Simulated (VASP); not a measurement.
# Ca3GeN (P4/mmm) in VASP: notebook

The runs below take Ca3GeN through single point, with PBEsol.

Everything below comes from runs of VASP 6.6.1. Logs are shortened: lines on timing, memory, paths and dates and some standing lists are left out, and cuts for length are marked.

### Step 1. The cell of the first run

The structure is tetragonal, space group P4/mmm (No. 123). Conventional cell: a = 4.698 Å, b = 4.698 Å, c = 5.040 Å, α = 90.00°, β = 90.00°, γ = 90.00°. Within 3.1 Å of Ca (site symmetry mmm) lie 2 N at 2.35 Å. Within 3.5 Å of Ca (site symmetry 4/mmm) lie 2 N at 2.52 Å and 4 Ge at 3.32 Å and 8 Ca at 3.45 Å. Ge (site symmetry 4/mmm) has 12 Ca at 3.32 to 3.45 Å and 8 N at 4.17 Å within 4.4 Å. Within 3.1 Å of N (site symmetry 4/mmm) lie 6 Ca at 2.35 to 2.52 Å.

### Step 2. Single point, PBEsol (uniaxial strain along c: +6.0 %, then relaxed in part)

INCAR reads:

```
ALGO     = Normal         # electronic algorithm
EDIFF    = 1E-6           # SCF threshold, eV
ENCUT    = 520            # plane-wave cutoff, eV
GGA      = PS             # functional
ISIF     = 2              # what is computed and relaxed
ISMEAR   = 0              # smearing method
LASPH    = True           # aspherical terms in the spheres
LCHARG   = False          # write CHGCAR
LREAL    = False          # projectors in reciprocal space
LWAVE    = False          # write WAVECAR
NBANDS   = 32             # bands
NELM     = 60             # most SCF steps
PREC     = Accurate       # precision mode
SIGMA    = 0.1            # smearing width, eV
```

KPOINTS reads:

```
k-points
0
Gamma
  8 8 8
```

POSCAR reads:

```
Ca3GeN
1.0
    4.6982772645      0.0000000000      0.0000000000
    0.0000000000      4.6982772645      0.0000000000
    0.0000000000      0.0000000000      5.0400372086
Ca Ge N
3 1 1
Direct
    0.0000000000      0.5000000000      0.5000000000
    0.5000000000      0.0000000000      0.5000000000
    0.5000000000      0.5000000000      0.0000000000
    0.0000000000      0.0000000000      0.0000000000
    0.5000000000      0.5000000000      0.5000000000
```

Potentials or basis: VASP PAW PBE potentials, release 64 (Ca_sv, Ge_d, N).

The run is started by

```bash
$ cat potpaw_PBE.64/Ca_sv/POTCAR potpaw_PBE.64/Ge_d/POTCAR potpaw_PBE.64/N/POTCAR > POTCAR
$ mpirun -np 1 vasp_std > vasp.out
```

OUTCAR:

```text
EDIFF = 1E-6
   ENCUT = 520
   GGA = PS
   ISIF = 2
   ISMEAR = 0
   LASPH = True
   LREAL = False
   NELM = 60
   PREC = Accurate

 ion  position               nearest neighbor table
   1  0.000  0.500  0.500-   5 2.35   5 2.35
   2  0.500  0.000  0.500-   5 2.35   5 2.35
   3  0.500  0.500  0.000-
   4  0.000  0.000  0.000-
   5  0.500  0.500  0.500-   1 2.35   2 2.35   2 2.35   1 2.35

  LATTYP: Found a simple tetragonal cell.
 ALAT       =     4.6982772645
 C/A-ratio  =     1.0727415444

  Lattice vectors:

 A1 = (   4.6982772645,   0.0000000000,   0.0000000000)
 A2 = (   0.0000000000,   4.6982772645,   0.0000000000)
 A3 = (   0.0000000000,   0.0000000000,   5.0400372086)

Analysis of symmetry for initial positions (statically):
=====================================================================
 Subroutine PRICEL returns:
 Original cell was already a primitive cell.

 Routine SETGRP: Setting up the symmetry group for a
 simple tetragonal supercell.

 Subroutine GETGRP returns: Found 16 space group operations
 (whereof 16 operations were pure point group operations)
 out of a pool of 16 trial point group operations.

The static configuration has the point symmetry D_4h.

Analysis of symmetry for dynamics (positions and initial velocities):
=====================================================================
 Subroutine PRICEL returns:
 Original cell was already a primitive cell.

 Routine SETGRP: Setting up the symmetry group for a
 simple tetragonal supercell.

 Subroutine GETGRP returns: Found 16 space group operations
 (whereof 16 operations were pure point group operations)
 out of a pool of 16 trial point group operations.

The dynamic configuration has the point symmetry D_4h.

 Subroutine INISYM returns: Found 16 space group operations
 (whereof 16 operations are pure point group operations),
 and found     1 'primitive' translations

----------------------------------------------------------------------------------------

                                     Primitive cell

  volume of cell :     111.2528

  direct lattice vectors                    reciprocal lattice vectors
     4.698277264  0.000000000  0.000000000     0.212843973  0.000000000  0.000000000
     0.000000000  4.698277264  0.000000000     0.000000000  0.212843973  0.000000000
     0.000000000  0.000000000  5.040037209     0.000000000  0.000000000  0.198411234
[... 90 lines left out ...]
   EDIFF  = 0.1E-05   stopping-criterion for ELM
   LREAL  =      F    real-space projection
   EDIFFG = 0.1E-04   stopping-criterion for IOM
   NSW    =      0    number of steps for IOM
   IBRION =     -1    ionic relax: 0-MD 1-quasi-New 2-CG
   NFREE  =      0    steps in history (QN), initial steepest desc. (CG)
   ISIF   =      2    stress and relaxation
   ISYM   =      2    0-nonsym 1-usesym 2-fastsym
   POTIM  = 0.5000    time-step for ionic-motion
   TEBEG  =    0.0;   TEEND  =   0.0 temperature during run
   PSTRESS=    0.0 pullay stress
   NELECT =      49.0000    total number of electrons
   NUPDOWN=      -1.0000    fix difference up-down
   EMIN   =  10.00;   EMAX   =-10.00  energy-range for DOS
   EFERMI =   0.00;   METHOD = LEGACY
   ISMEAR =     0;   SIGMA  =   0.10  broadening in eV -4-tet -1-fermi 0-gaus
   EFERMI_NEDOS =   21; number of points for ismear=-14 and -15
   IALGO  =     38    algorithm
   IMIX   =      4    mixing-type and parameters
     AMIX     =   0.40;   BMIX     =  1.00
     AMIX_MAG =   1.60;   BMIX_MAG =  1.00
  volume/ion in A,a.u.               =      22.25       150.15
  Fermi-wavevector in a.u.,A,eV,Ry     =   1.245575  2.353795 21.108852  1.551457
  Thomas-Fermi vector in A             =   2.379791
   LORBIT       =      0    0 simple, 1 ext, 2 COOP (PROOUT), +10 PAW based schemes
   GGA     = PS    functional components
   LHFCALC =     F    Hartree Fock is set to
   AEXX    =    0.0000 exact exchange contribution
   IVDW    =     0    specifies the selected vdW correction
   LEPSILON=     F    determine dielectric tensor
   LRPA    =     F    only Hartree local field effects (RPA)
 non-spin polarized calculation
 Gauss-broadening in eV      SIGMA  =   0.10
  energy-cutoff  :      520.00
  volume of cell :      111.25
 maximum number of plane-waves:      3034
 NGX is ok and might be reduce to    36
   NGX = 17   NGY = 17   NGZ = 19

 number of electron      49.0000005 magnetization

 Free energy of the ion-electron system (eV)
  ---------------------------------------------------
  ext. energy  EPLUGINS =         0.00000000
  ---------------------------------------------------
  free energy    TOTEN  =       -23.83018439 eV

  energy without entropy =      -23.81154907  energy(sigma->0) =      -23.82086673

 E-fermi :   2.9648     XC(G=0):  -9.6682

 val. band max:        2.9550029420   @ k =   0.3750   0.0000   0.5000
 cond. band min:       2.9661984403   @ k =   0.2500   0.0000   0.1250
 fundamental gap:      0.0111954983
 Fermi energy:         2.9648411969

 k-point     1 :       0.0000    0.0000    0.0000
  band No.  band energies     occupation
      1     -36.8526      2.00000
      2     -36.5055      2.00000
      3     -36.4284      2.00000
      4     -20.2220      2.00000
      5     -20.2169      2.00000
      6     -20.1913      2.00000
[... 829 lines left out ...]
     31       7.4045      0.00000
     32       7.6616      0.00000

 [... further k-points ...]

------------------------ aborting loop because EDIFF is reached ----------------------------------------

  FORCE on cell =-STRESS in cart. coord.  units (eV):
  Direction    XX          YY          ZZ          XY          YZ          ZX
  --------------------------------------------------------------------------------------
  -------------------------------------------------------------------------------------
  Total        0.1630715      0.1630715     -3.1428126      0.0000000      0.0000000     -0.0000000
  in kB        2.3484304      2.3484304    -45.2603634      0.0000000      0.0000000     -0.0000000
  external PRESSURE =     -13.5211675 kB  Pullay stress =       0.0000000 kB

 VOLUME and BASIS-vectors are now :
 -----------------------------------------------------------------------------
  energy-cutoff  :      520.00
  volume of cell :      111.25
      direct lattice vectors                 reciprocal lattice vectors
     4.698277264  0.000000000  0.000000000     0.212843973  0.000000000  0.000000000
     0.000000000  4.698277264  0.000000000     0.000000000  0.212843973  0.000000000
     0.000000000  0.000000000  5.040037209     0.000000000  0.000000000  0.198411234

 POSITION                                       TOTAL-FORCE (eV/Angst)
 -----------------------------------------------------------------------------------
      0.00000      2.34914      2.52002         0.000000      0.000000      0.000000
      2.34914      0.00000      2.52002         0.000000      0.000000      0.000000
      2.34914      2.34914      0.00000         0.000000      0.000000      0.000000
      0.00000      0.00000      0.00000         0.000000      0.000000      0.000000
      2.34914      2.34914      2.52002         0.000000      0.000000      0.000000
 -----------------------------------------------------------------------------------
    total drift:                                0.000000      0.000000      0.000000

  FREE ENERGIE OF THE ION-ELECTRON SYSTEM (eV)
  ---------------------------------------------------
  free  energy   TOTEN  =       -23.8301843863 eV

  energy  without entropy=      -23.8115490654  energy(sigma->0) =      -23.82086673
```

OSZICAR:

```text
N       E                     dE             d eps       ncg     rms          rms(c)
DAV:   1     0.532988584636E+03    0.53299E+03   -0.23654E+04  5536   0.232E+03
DAV:   2     0.445682355571E+02   -0.48842E+03   -0.47109E+03  4880   0.702E+02
DAV:   3    -0.234301158426E+02   -0.67998E+02   -0.66825E+02  7256   0.167E+02
DAV:   4    -0.280342750193E+02   -0.46042E+01   -0.45763E+01  6624   0.472E+01
DAV:   5    -0.283284270225E+02   -0.29415E+00   -0.29399E+00  8400   0.954E+00    0.115E+01
DAV:   6    -0.241775446184E+02    0.41509E+01   -0.27041E+01  5896   0.172E+01    0.603E+00
DAV:   7    -0.239505115881E+02    0.22703E+00   -0.28480E+00  5968   0.630E+00    0.289E+00
DAV:   8    -0.238355568826E+02    0.11495E+00   -0.69812E-01  6064   0.454E+00    0.650E-01
DAV:   9    -0.238328570321E+02    0.26999E-02   -0.66020E-02  7016   0.140E+00    0.465E-01
DAV:  10    -0.238321317118E+02    0.72532E-03   -0.47403E-02  6536   0.107E+00    0.222E-01
DAV:  11    -0.238300750916E+02    0.20566E-02   -0.10459E-02  5944   0.664E-01    0.732E-02
DAV:  12    -0.238302048356E+02   -0.12974E-03   -0.10079E-03  7200   0.188E-01    0.218E-02
DAV:  13    -0.238301834025E+02    0.21433E-04   -0.15184E-04  6336   0.832E-02    0.760E-03
DAV:  14    -0.238301842398E+02   -0.83729E-06   -0.12677E-05  6208   0.274E-02    0.409E-03
DAV:  15    -0.238301843863E+02   -0.14644E-06   -0.99825E-07  4056   0.961E-03
   1 F= -.23830184E+02 E0= -.23820867E+02  d E =-.186353E-01
```

It took 1.9 min on 1 thread of Intel Xeon 6975P-C (Granite Rapids), shared host; peak memory 0.39 GiB.

What came out:

```
Free energy            : -23.8302 eV
Pressure               : -1.4 GPa
Band gap on the k mesh : zero (an odd number of electrons rules out a gap without spin polarisation)
```

Levels at points of the mesh, in eV from the Fermi level:
```tsv
k point	band 21	band 22	band 23	band 24	band 25	band 26	band 27	band 28	band 29	band 30
(0.00, 0.00, 0.00)	-0.55	-0.55	0.91	0.99	1.15	1.15	1.22	2.09	2.09	2.27
(0.50, 0.00, 0.00)	-1.77	-1.05	-0.66	-0.22	0.10	2.20	2.70	3.04	3.92	4.06
(0.50, 0.50, 0.00)	-2.52	-1.32	-0.80	-0.80	-0.27	3.13	3.13	3.13	3.80	3.87
(0.00, 0.00, 0.50)	-1.67	-0.55	-0.55	0.16	0.16	2.13	2.70	3.31	3.33	3.97
(0.50, 0.00, 0.50)	-2.50	-0.84	-0.76	-0.70	-0.04	2.88	3.42	3.54	3.59	3.95
(0.50, 0.50, 0.50)	-2.36	-2.36	-0.76	-0.76	-0.57	2.53	2.53	3.10	4.01	4.01
```

Caveat: the cell differs from its parent crystal (uniaxial strain along c: +6.0 %, then relaxed in part); the PAW data sets were made with another functional, which shifts forces and pressure a little.

(Part 1 of 2 ends here.)
